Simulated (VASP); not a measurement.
# Mg12B25C24 (a cell with a defect) in VASP: single point with PBE0

Aim: the single point of Mg12B25C24 (a cell with a defect) with PBE0.

All numbers are computed with VASP 6.6.1; they aren't measurements. Logs are shortened: lines on timing, memory, paths and dates and some standing lists are left out, and cuts for length are marked.

## 1. The cell of the first run

The cell holds a defect, 61 atoms: a = 8.528 Å, b = 8.528 Å, c = 8.298 Å, α = 90.00°, β = 90.00°, γ = 65.56°.

## 2. Single point, PBE0, collinear spin

The input, POSCAR:

```
Mg12B25C24
1.0
    4.6171364700      7.1705446600      0.0000000000
   -4.6171364700      7.1705446600      0.0000000000
    0.0000000000      0.0000000000      8.2977687400
Mg B C
12 25 24
Direct
   -0.0002991175      0.5024638398      0.1668655932
    0.5005202793     -0.0185895010      0.1668657717
    0.0161614076     -0.0037330105      0.0006496126
    0.5000229165      0.5027741579     -0.0023301199
   -0.0012347695      0.5029089101      0.5007732942
    0.5029599166     -0.0087847983      0.5030569700
    0.0162580823     -0.0037968433      0.3331002842
    0.5000819802      0.5027327689      0.3360566320
   -0.0012472909      0.5029333047      0.8329495423
    0.5029383574     -0.0087642988      0.8306614571
    0.0066534032      0.0022238256      0.6668513800
    0.5018141407      0.4986518101      0.6668579872
    0.3029527434      0.4313948875      0.1668681959
    0.8100895806      0.9119818493      0.1668734934
    0.1997003837      0.0806694120      0.1668596891
    0.6953969901      0.5755458800      0.1668600996
    0.4218818436      0.8028641679     -0.0006810087
    0.9275238894      0.3071527436     -0.0001255056
    0.0773545299      0.6959875614     -0.0001975960
    0.5601163661      0.1933234067     -0.0053955582
    0.3027791807      0.4283569291      0.5013480567
    0.8121759886      0.9318011296      0.5010415399
    0.1977989130      0.0776561288      0.5006136820
    0.6952560958      0.5743671508      0.5004322661
    0.4218810902      0.8028589863      0.3344076025
    0.9275200515      0.3071421724      0.3338463358
    0.0773543591      0.6959741499      0.3339300541
    0.5601477076      0.1933069114      0.3391116386
    0.3027663743      0.4283641832      0.8323756843
    0.8121765055      0.9318171106      0.8326886303
    0.1977921156      0.0776555346      0.8331136255
    0.6952513788      0.5743679422      0.8332939262
    0.4241700156      0.8040137242      0.6668585297
    0.9271828182      0.3062654658      0.6668632306
    0.0740409996      0.6980861342      0.6668649988
    0.5714310481      0.1935471677      0.6668584569
    0.7102700066      0.1502256701      0.1668542306
    0.0094759488      0.2216685544      0.1668600106
    0.4993546874      0.7141975770      0.1668630387
    0.4970589596      0.2777135272      0.1668601947
    1.0000658055      0.7819300624      0.1668669686
    0.2197305304      0.5058607020      0.0000331140
    0.7190913473      0.0093113743      0.0053647630
    0.2858155335      0.9982404465     -0.0003922949
    0.7833637168      0.4988292992      0.0001739081
    0.0048691583      0.2187027305      0.4999317210
    0.5015082309      0.7159330970      0.5004497824
    0.4916491848      0.2820792350      0.5017325868
    0.9978895640      0.7863898324      0.4996866479
    0.2197288084      0.5058504242      0.3336969544
    0.7190721850      0.0092657134      0.3283794151
    0.2858278648      0.9982451633      0.3341148544
    0.7833734764      0.4988348919      0.3335500647
    0.0048703096      0.2187121466      0.8337924161
    0.5015082642      0.7159396847      0.8332723338
    0.4916270887      0.2820758650      0.8319811521
    0.9978851335      0.7863865177      0.8340399176
    0.2156205586      0.5067611832      0.6668606639
    0.7186320149      0.0052965870      0.6668641090
    0.2850202757      0.9982008513      0.6668611500
    0.7831778771      0.4980174765      0.6668625039
```

The input, INCAR.step1:

```
SYSTEM = Mg12B25C24
PREC     = Accurate       ! precision mode
ENCUT    = 520            ! plane-wave cutoff, eV
EDIFF    = 1E-5           ! SCF threshold, eV
ISMEAR   = -1             ! smearing method
SIGMA    = 0.01           ! smearing width, eV
LREAL    = Auto         
LASPH    = .True.         ! aspherical terms in the spheres
NELM     = 150            ! most SCF steps
ALGO     = Normal         ! electronic algorithm
ISIF     = 2              ! what is computed and relaxed
LWAVE    = .True.         ! write WAVECAR
LCHARG   = .False.        ! write CHGCAR
ISPIN    = 2              ! spin polarisation
MAGMOM   = 0 0 0 0 0 0 0 0 0 0 0 0 0.01 0.01 0.01 0 0 0 0 0 0 0 0 0 0 0 0 0 0 0 0 0 0 0 0 0 0.24 0.04 0 0.01 0 0 0 0.01 0 0 0 0 0 0 0 0.01 0 0 0 0 0 0 0.01 0 0 ! initial moments
LORBIT   = 11             ! projections on sites
NUPDOWN  = 1.0            ! fixed moment
NBANDS   = 138            ! bands
GGA      = PE             ! functional
NELECT   = 193.0        
LUSENCCL = .False.
```

The input, INCAR.step2:

```
SYSTEM = Mg12B25C24
PREC     = Accurate       ! precision mode
ENCUT    = 520            ! plane-wave cutoff, eV
EDIFF    = 1E-6           ! SCF threshold, eV
ISMEAR   = -1             ! smearing method
SIGMA    = 0.01           ! smearing width, eV
LREAL    = Auto         
LASPH    = .True.         ! aspherical terms in the spheres
NELM     = 150            ! most SCF steps
ALGO     = Normal         ! electronic algorithm
ISIF     = 2              ! what is computed and relaxed
LWAVE    = .False.        ! write WAVECAR
LCHARG   = .False.        ! write CHGCAR
ISPIN    = 2              ! spin polarisation
MAGMOM   = 0 0 0 0 0 0 0 0 0 0 0 0 0.01 0.01 0.01 0 0 0 0 0 0 0 0 0 0 0 0 0 0 0 0 0 0 0 0 0 0.24 0.04 0 0.01 0 0 0 0.01 0 0 0 0 0 0 0 0.01 0 0 0 0 0 0 0.01 0 0 ! initial moments
LORBIT   = 11             ! projections on sites
NUPDOWN  = 1.0            ! fixed moment
GGA      = PE             ! functional
LHFCALC  = .True.         ! exact exchange
AEXX     = 0.25           ! exact-exchange fraction
PRECFOCK = Fast         
NBANDS   = 138            ! bands
ISTART   = 1            
NELECT   = 193.0        
LUSENCCL = .False.
```

The input, KPOINTS:

```
Automatic mesh
0
Gamma
  1 1 1
  0 0 0
```

Potentials or basis: VASP PAW PBE potentials, release 64 (Mg, B, C).

Command:

```console
$ cat potpaw_PBE.64/Mg/POTCAR potpaw_PBE.64/B/POTCAR potpaw_PBE.64/C/POTCAR > POTCAR
$ cp INCAR.step1 INCAR
$ mpirun -np 1 vasp_gam > vasp.out
$ cp INCAR.step2 INCAR
$ mpirun -np 1 vasp_gam > vasp.out
```

OUTCAR:

```text
SYSTEM = Mg12B25C24
   PREC = Accurate
   ENCUT = 520
   EDIFF = 1E-6
   ISMEAR = -1
   LREAL = Auto
   LASPH = .True.
   NELM = 150
   ISIF = 2
   ISPIN = 2
   LORBIT = 11
   NUPDOWN = 1.0
   GGA = PE
   LHFCALC = .True.
   AEXX = 0.25
   PRECFOCK = Fast
   ISTART = 1
   NELECT = 193.0

 ion  position               nearest neighbor table
   1  1.000  0.502  0.167-  53 2.32  45 2.32  50 2.34  42 2.34  38 2.36  41 2.38  13 2.40  16 2.41
                            18 2.43  26 2.43  27 2.45  19 2.45   5 2.77   9 2.77
   2  0.501  0.981  0.167-  52 2.25  44 2.25  39 2.28  15 2.35  17 2.36  25 2.36  51 2.39  43 2.39
                            14 2.46  40 2.51  28 2.52  20 2.52  37 2.72   6 2.79  10 2.79
   3  0.016  0.996  0.001-  44 2.31  57 2.32  54 2.32  41 2.34  38 2.35  31 2.39  19 2.39  15 2.41
                            18 2.44  30 2.46  43 2.49  14 2.56  37 2.76   7 2.76  11 2.77
   4  0.500  0.503  0.998-  55 2.28  39 2.28  56 2.36  17 2.36  42 2.38  40 2.39  45 2.40  32 2.42
                            16 2.45  29 2.45  13 2.45  20 2.47  12 2.75   8 2.81
   5  0.999  0.503  0.501-  61 2.31  53 2.31  58 2.32  50 2.35  21 2.40  24 2.40  46 2.40  49 2.41
                            26 2.43  34 2.44  35 2.44  27 2.45   9 2.76   1 2.77
   6  0.503  0.991  0.503-  60 2.28  52 2.30  59 2.33  47 2.35  23 2.39  33 2.39  28 2.40  51 2.40
                            25 2.44  48 2.44  36 2.45  22 2.47  10 2.72   2 2.79
   7  0.016  0.996  0.333-  52 2.31  49 2.32  46 2.32  41 2.34  38 2.35  23 2.39  27 2.39  15 2.41
                            26 2.44  22 2.46  51 2.49  14 2.56  37 2.76   3 2.76  11 2.77
   8  0.500  0.503  0.336-  47 2.28  39 2.28  48 2.36  25 2.36  50 2.38  40 2.39  53 2.40  24 2.42
                            16 2.45  21 2.45  13 2.45  28 2.47  12 2.75   4 2.81
   9  0.999  0.503  0.833-  61 2.31  45 2.31  58 2.32  42 2.35  29 2.40  32 2.40  54 2.40  57 2.41
[... 43 lines left out ...]
  48  0.492  0.282  0.502-  28 1.54  36 1.58  21 1.58  12 2.33   8 2.36   6 2.44
  49  0.998  0.786  0.500-  22 1.56  35 1.58  27 1.59   7 2.32  11 2.33   5 2.41
  50  0.220  0.506  0.334-  13 1.57  27 1.57  21 1.58   1 2.34   5 2.35   8 2.38
  51  0.719  0.009  0.328-  28 1.60  14 1.60  22 1.64  37 1.78   2 2.39   6 2.40   7 2.49
  52  0.286  0.998  0.334-  23 1.58  25 1.59  15 1.59   2 2.25   6 2.30   7 2.31
  53  0.783  0.499  0.334-  24 1.58  16 1.58  26 1.59   5 2.31   1 2.32   8 2.40
  54  0.005  0.219  0.834-  18 1.58  34 1.58  31 1.59  11 2.30   3 2.32   9 2.40
  55  0.502  0.716  0.833-  17 1.58  33 1.58  32 1.59   4 2.28  12 2.31  10 2.35
  56  0.492  0.282  0.832-  20 1.54  36 1.58  29 1.58  12 2.33   4 2.36  10 2.44
  57  0.998  0.786  0.834-  30 1.56  35 1.58  19 1.59   3 2.32  11 2.33   9 2.41
  58  0.216  0.507  0.667-  29 1.57  21 1.57  35 1.58   5 2.32   9 2.32  12 2.41
  59  0.719  0.005  0.667-  36 1.58  30 1.58  22 1.58   6 2.33  10 2.33  11 2.45
  60  0.285  0.998  0.667-  23 1.58  31 1.58  33 1.59  10 2.28   6 2.28  11 2.36
  61  0.783  0.498  0.667-  24 1.58  32 1.58  34 1.59   9 2.31   5 2.31  12 2.40

  LATTYP: Found a base centered orthorhombic cell.
 ALAT       =     9.2342729400
 B/A-ratio  =     1.5530285290
 C/A-ratio  =     0.8985838727

  Lattice vectors:

 A1 = (   4.6171364700,  -7.1705446600,   0.0000000000)
 A2 = (   4.6171364700,   7.1705446600,   0.0000000000)
 A3 = (   0.0000000000,   0.0000000000,   8.2977687400)

Analysis of symmetry for initial positions (statically):
=====================================================================
 Subroutine PRICEL returns:
 Original cell was already a primitive cell.

 Routine SETGRP: Setting up the symmetry group for a
 base centered orthorhombic supercell.

 Subroutine GETGRP returns: Found  1 space group operations
 (whereof  1 operations were pure point group operations)
 out of a pool of  8 trial point group operations.

The static configuration has the point symmetry C_1 .

[... 252 lines left out ...]
   AEXX    =    0.2500 exact exchange contribution
   HFSCREEN=    0.0000 screening length (either q_TF or 0.3 A-1)
   HFSCREENC=   0.0000 screening length for correlation (either q_TF or 0.3 A-1)
   ENCUTFOCK=  -1.0 apply spherical cutoff to Coloumb kernel
   IVDW    =     0    specifies the selected vdW correction
   LEPSILON=     F    determine dielectric tensor
   LRPA    =     F    only Hartree local field effects (RPA)
 spin polarized calculation
  energy-cutoff  :      520.00
  volume of cell :      549.43
 maximum number of plane-waves:      7391
 NGX is ok and might be reduce to    64
  NGX = 32; NGY = 32; NGZ = 32

 number of electron     193.0000000 magnetization       1.0000000

 Free energy of the ion-electron system (eV)
  ---------------------------------------------------
  ext. energy  EPLUGINS =         0.00000000
  ---------------------------------------------------
  free energy    TOTEN  =      -499.68639376 eV

  energy without entropy =     -499.68639376  energy(sigma->0) =     -499.68639376

 E-fermi :   4.1233     XC(G=0):  -8.4693

 val. band max:        4.0816577331   @ k =   0.0000   0.0000   0.0000
 cond. band min:       6.6039254505   @ k =   0.0000   0.0000   0.0000
 fundamental gap:      2.5222677173
 Fermi energy:         4.3355896072

 spin component 1

 k-point     1 :       0.0000    0.0000    0.0000
  band No.  band energies     occupation
      1     -14.4514      1.00000
      2     -12.4618      1.00000
      3     -11.8926      1.00000
      4     -11.8138      1.00000
      5     -11.5405      1.00000
      6     -11.1884      1.00000
[... 100 lines left out ...]
    107       9.1829      0.00000
    108       9.2565      0.00000
 Fermi energy:         4.1232582208

 spin component 2

 k-point     1 :       0.0000    0.0000    0.0000
  band No.  band energies     occupation
      1     -14.3466      1.00000
      2     -12.4449      1.00000
      3     -11.8756      1.00000
      4     -11.7798      1.00000
      5     -11.5186      1.00000
      6     -11.1723      1.00000
[... 100 lines left out ...]
    107       9.2855      0.00000
    108       9.3007      0.00000
 [bands above 108 left out]

------------------------ aborting loop because EDIFF is reached ----------------------------------------

  FORCE on cell =-STRESS in cart. coord.  units (eV):
  Direction    XX          YY          ZZ          XY          YZ          ZX
  --------------------------------------------------------------------------------------
  -------------------------------------------------------------------------------------
  Total      -13.3415365    -10.2890096    -28.1983986      0.5334066     -0.0036110     -0.0069982
  in kB      -38.9045372    -30.0032277    -82.2278338      1.5554383     -0.0105298     -0.0204070
  external PRESSURE =     -50.3785329 kB  Pullay stress =       0.0000000 kB

 VOLUME and BASIS-vectors are now :
 -----------------------------------------------------------------------------
  energy-cutoff  :      520.00
  volume of cell :      549.43
      direct lattice vectors                 reciprocal lattice vectors
     4.617136470  7.170544660  0.000000000     0.108292229  0.069729710 -0.000000000
    -4.617136470  7.170544660  0.000000000    -0.108292229  0.069729710  0.000000000
     0.000000000  0.000000000  8.297768740     0.000000000 -0.000000000  0.120514325

 POSITION                                       TOTAL-FORCE (eV/Angst)
 -----------------------------------------------------------------------------------
      2.29581     10.77134      1.38461         0.009938     -0.053462     -0.000209
     -2.22034     10.62625      1.38461        -0.021487     -0.068360     -0.000399
     -4.52528      7.25966      0.00539        -0.001362      0.072434      0.008476
     -0.01270      7.19060      8.27843        -0.009164      0.056384     -0.024137
      2.28944     10.76782      4.15530        -0.002535     -0.044977      0.001934
     -2.25434     10.71405      4.17425        -0.028531     -0.067240      0.013567
[... 53 lines left out ...]
     -3.29285      9.20139      5.53346         0.134367      0.011868     -0.000292
      1.31662      9.18687      5.53347         0.126013      0.012705      0.000326
 -----------------------------------------------------------------------------------
    total drift:                               -0.008600     -0.005474     -0.005932

  FREE ENERGIE OF THE ION-ELECTRON SYSTEM (eV)
  ---------------------------------------------------
  free  energy   TOTEN  =      -499.6863937574 eV

  energy  without entropy=     -499.6863937574  energy(sigma->0) =     -499.68639376

 total charge

# of ion       s       p       d       tot
------------------------------------------
    1        0.155   0.185   0.059   0.399
    2        0.163   0.190   0.064   0.417
    3        0.157   0.184   0.060   0.401
    4        0.154   0.184   0.059   0.397
    5        0.155   0.185   0.058   0.397
    6        0.154   0.186   0.059   0.399
[... 53 lines left out ...]
   60        0.844   1.708   0.000   2.552
   61        0.843   1.705   0.000   2.549
--------------------------------------------------
tot         40.104  75.941   0.712 116.757

 magnetization (x)

# of ion       s       p       d       tot
------------------------------------------
    1        0.001   0.000   0.001   0.002
    2        0.003   0.002   0.001   0.005
    3       -0.001  -0.001   0.001  -0.000
    4       -0.000   0.000   0.000   0.001
    5       -0.000   0.000   0.000   0.000
    6        0.000   0.000   0.001   0.001
[... 53 lines left out ...]
   60       -0.000  -0.002   0.000  -0.002
   61        0.000   0.000   0.000   0.001
--------------------------------------------------
tot          0.120   0.371   0.007   0.498
```

Run time: 10 min. Hardware: 1 × NVIDIA H100 80GB with 1 thread of Intel Xeon Platinum 8481C at 2.70GHz (Sapphire Rapids), shared host; peak memory 1.5 GiB.

Results:

```
Free energy                                           : -499.6864 eV
Largest force                                         : 0.202 eV/Å
Net moment                                            : 1.00 μB per cell
Site moments                                          : Mg +0.00, +0.01, -0.00 (each value once); B +0.01, +0.00, -0.00, +0.32 (each value once); C +0.04, -0.00, +0.01, +0.00 (each value once) μB
Valence electrons inside the program's atomic spheres : Mg 0.40, 0.42, 0.41 (each value once); B 2.00, 2.07, 2.04, 2.03, 2.08, 2.05, 2.01, 1.77 (each value once); C 2.54, 2.57, 2.56, 2.53, 2.55 (each value once)
```

Forces on the atoms (eV/Å):
```
Mg   0.010 -0.053  0.000
Mg  -0.021 -0.068  0.000
Mg  -0.001  0.072  0.008
Mg  -0.009  0.056 -0.024
Mg  -0.003 -0.045  0.002
Mg  -0.029 -0.067  0.014
Mg  -0.005  0.070 -0.010
Mg  -0.010  0.055  0.023
Mg  -0.001 -0.045 -0.002
Mg  -0.028 -0.067 -0.014
Mg  -0.004  0.055  0.002
Mg  -0.011  0.044  0.001
B   -0.073  0.033  0.000
B    0.074  0.015  0.001
B   -0.136 -0.050  0.001
B   -0.076 -0.045  0.001
B   -0.107  0.036 -0.021
B   -0.058  0.014  0.002
B    0.082 -0.005  0.001
B   -0.016 -0.024 -0.045
B    0.078 -0.047  0.002
B    0.134 -0.024  0.052
B   -0.107  0.021  0.006
B   -0.099  0.024  0.001
B   -0.107  0.036  0.021
B   -0.056  0.014 -0.001
B    0.083 -0.005 -0.001
B   -0.018 -0.026  0.048
B    0.079 -0.046 -0.004
B    0.135 -0.023 -0.053
B   -0.107  0.020 -0.007
B   -0.099  0.024 -0.002
B   -0.112 -0.026  0.001
B   -0.107 -0.029  0.000
B    0.098  0.036  0.002
B    0.080  0.065  0.000
B   -0.088  0.091  0.000
C    0.198  0.040 -0.001
C    0.156 -0.022 -0.004
C    0.118 -0.032 -0.003
C   -0.168 -0.016 -0.013
C   -0.095 -0.004  0.024
C   -0.103 -0.069  0.108
C    0.166  0.024  0.004
C    0.118  0.029 -0.001
C    0.131 -0.026 -0.009
C    0.119 -0.018 -0.014
C   -0.057  0.003 -0.051
C   -0.141  0.002 -0.024
C   -0.099 -0.005 -0.019
C   -0.104 -0.068 -0.108
C    0.158  0.036 -0.004
C    0.118  0.029  0.007
C    0.134 -0.022  0.010
C    0.121 -0.019  0.015
C   -0.049  0.002  0.060
C   -0.134  0.013  0.021
C   -0.108  0.007  0.003
C   -0.106  0.006 -0.005
C    0.134  0.012  0.000
C    0.126  0.013  0.000
```

Caveat: the k points lie up to 0.81 Å⁻¹ apart, too coarse for converged energies, forces and pressures; the cell carries a net charge on a neutralising background, which shifts energy and pressure; the cell is charged against a uniform background, so pressure and absolute levels hang on convention; the PAW data sets were made with another functional, which shifts forces and pressure a little; the total moment is fixed, so each spin has its own Fermi level and the state may be an excited one.
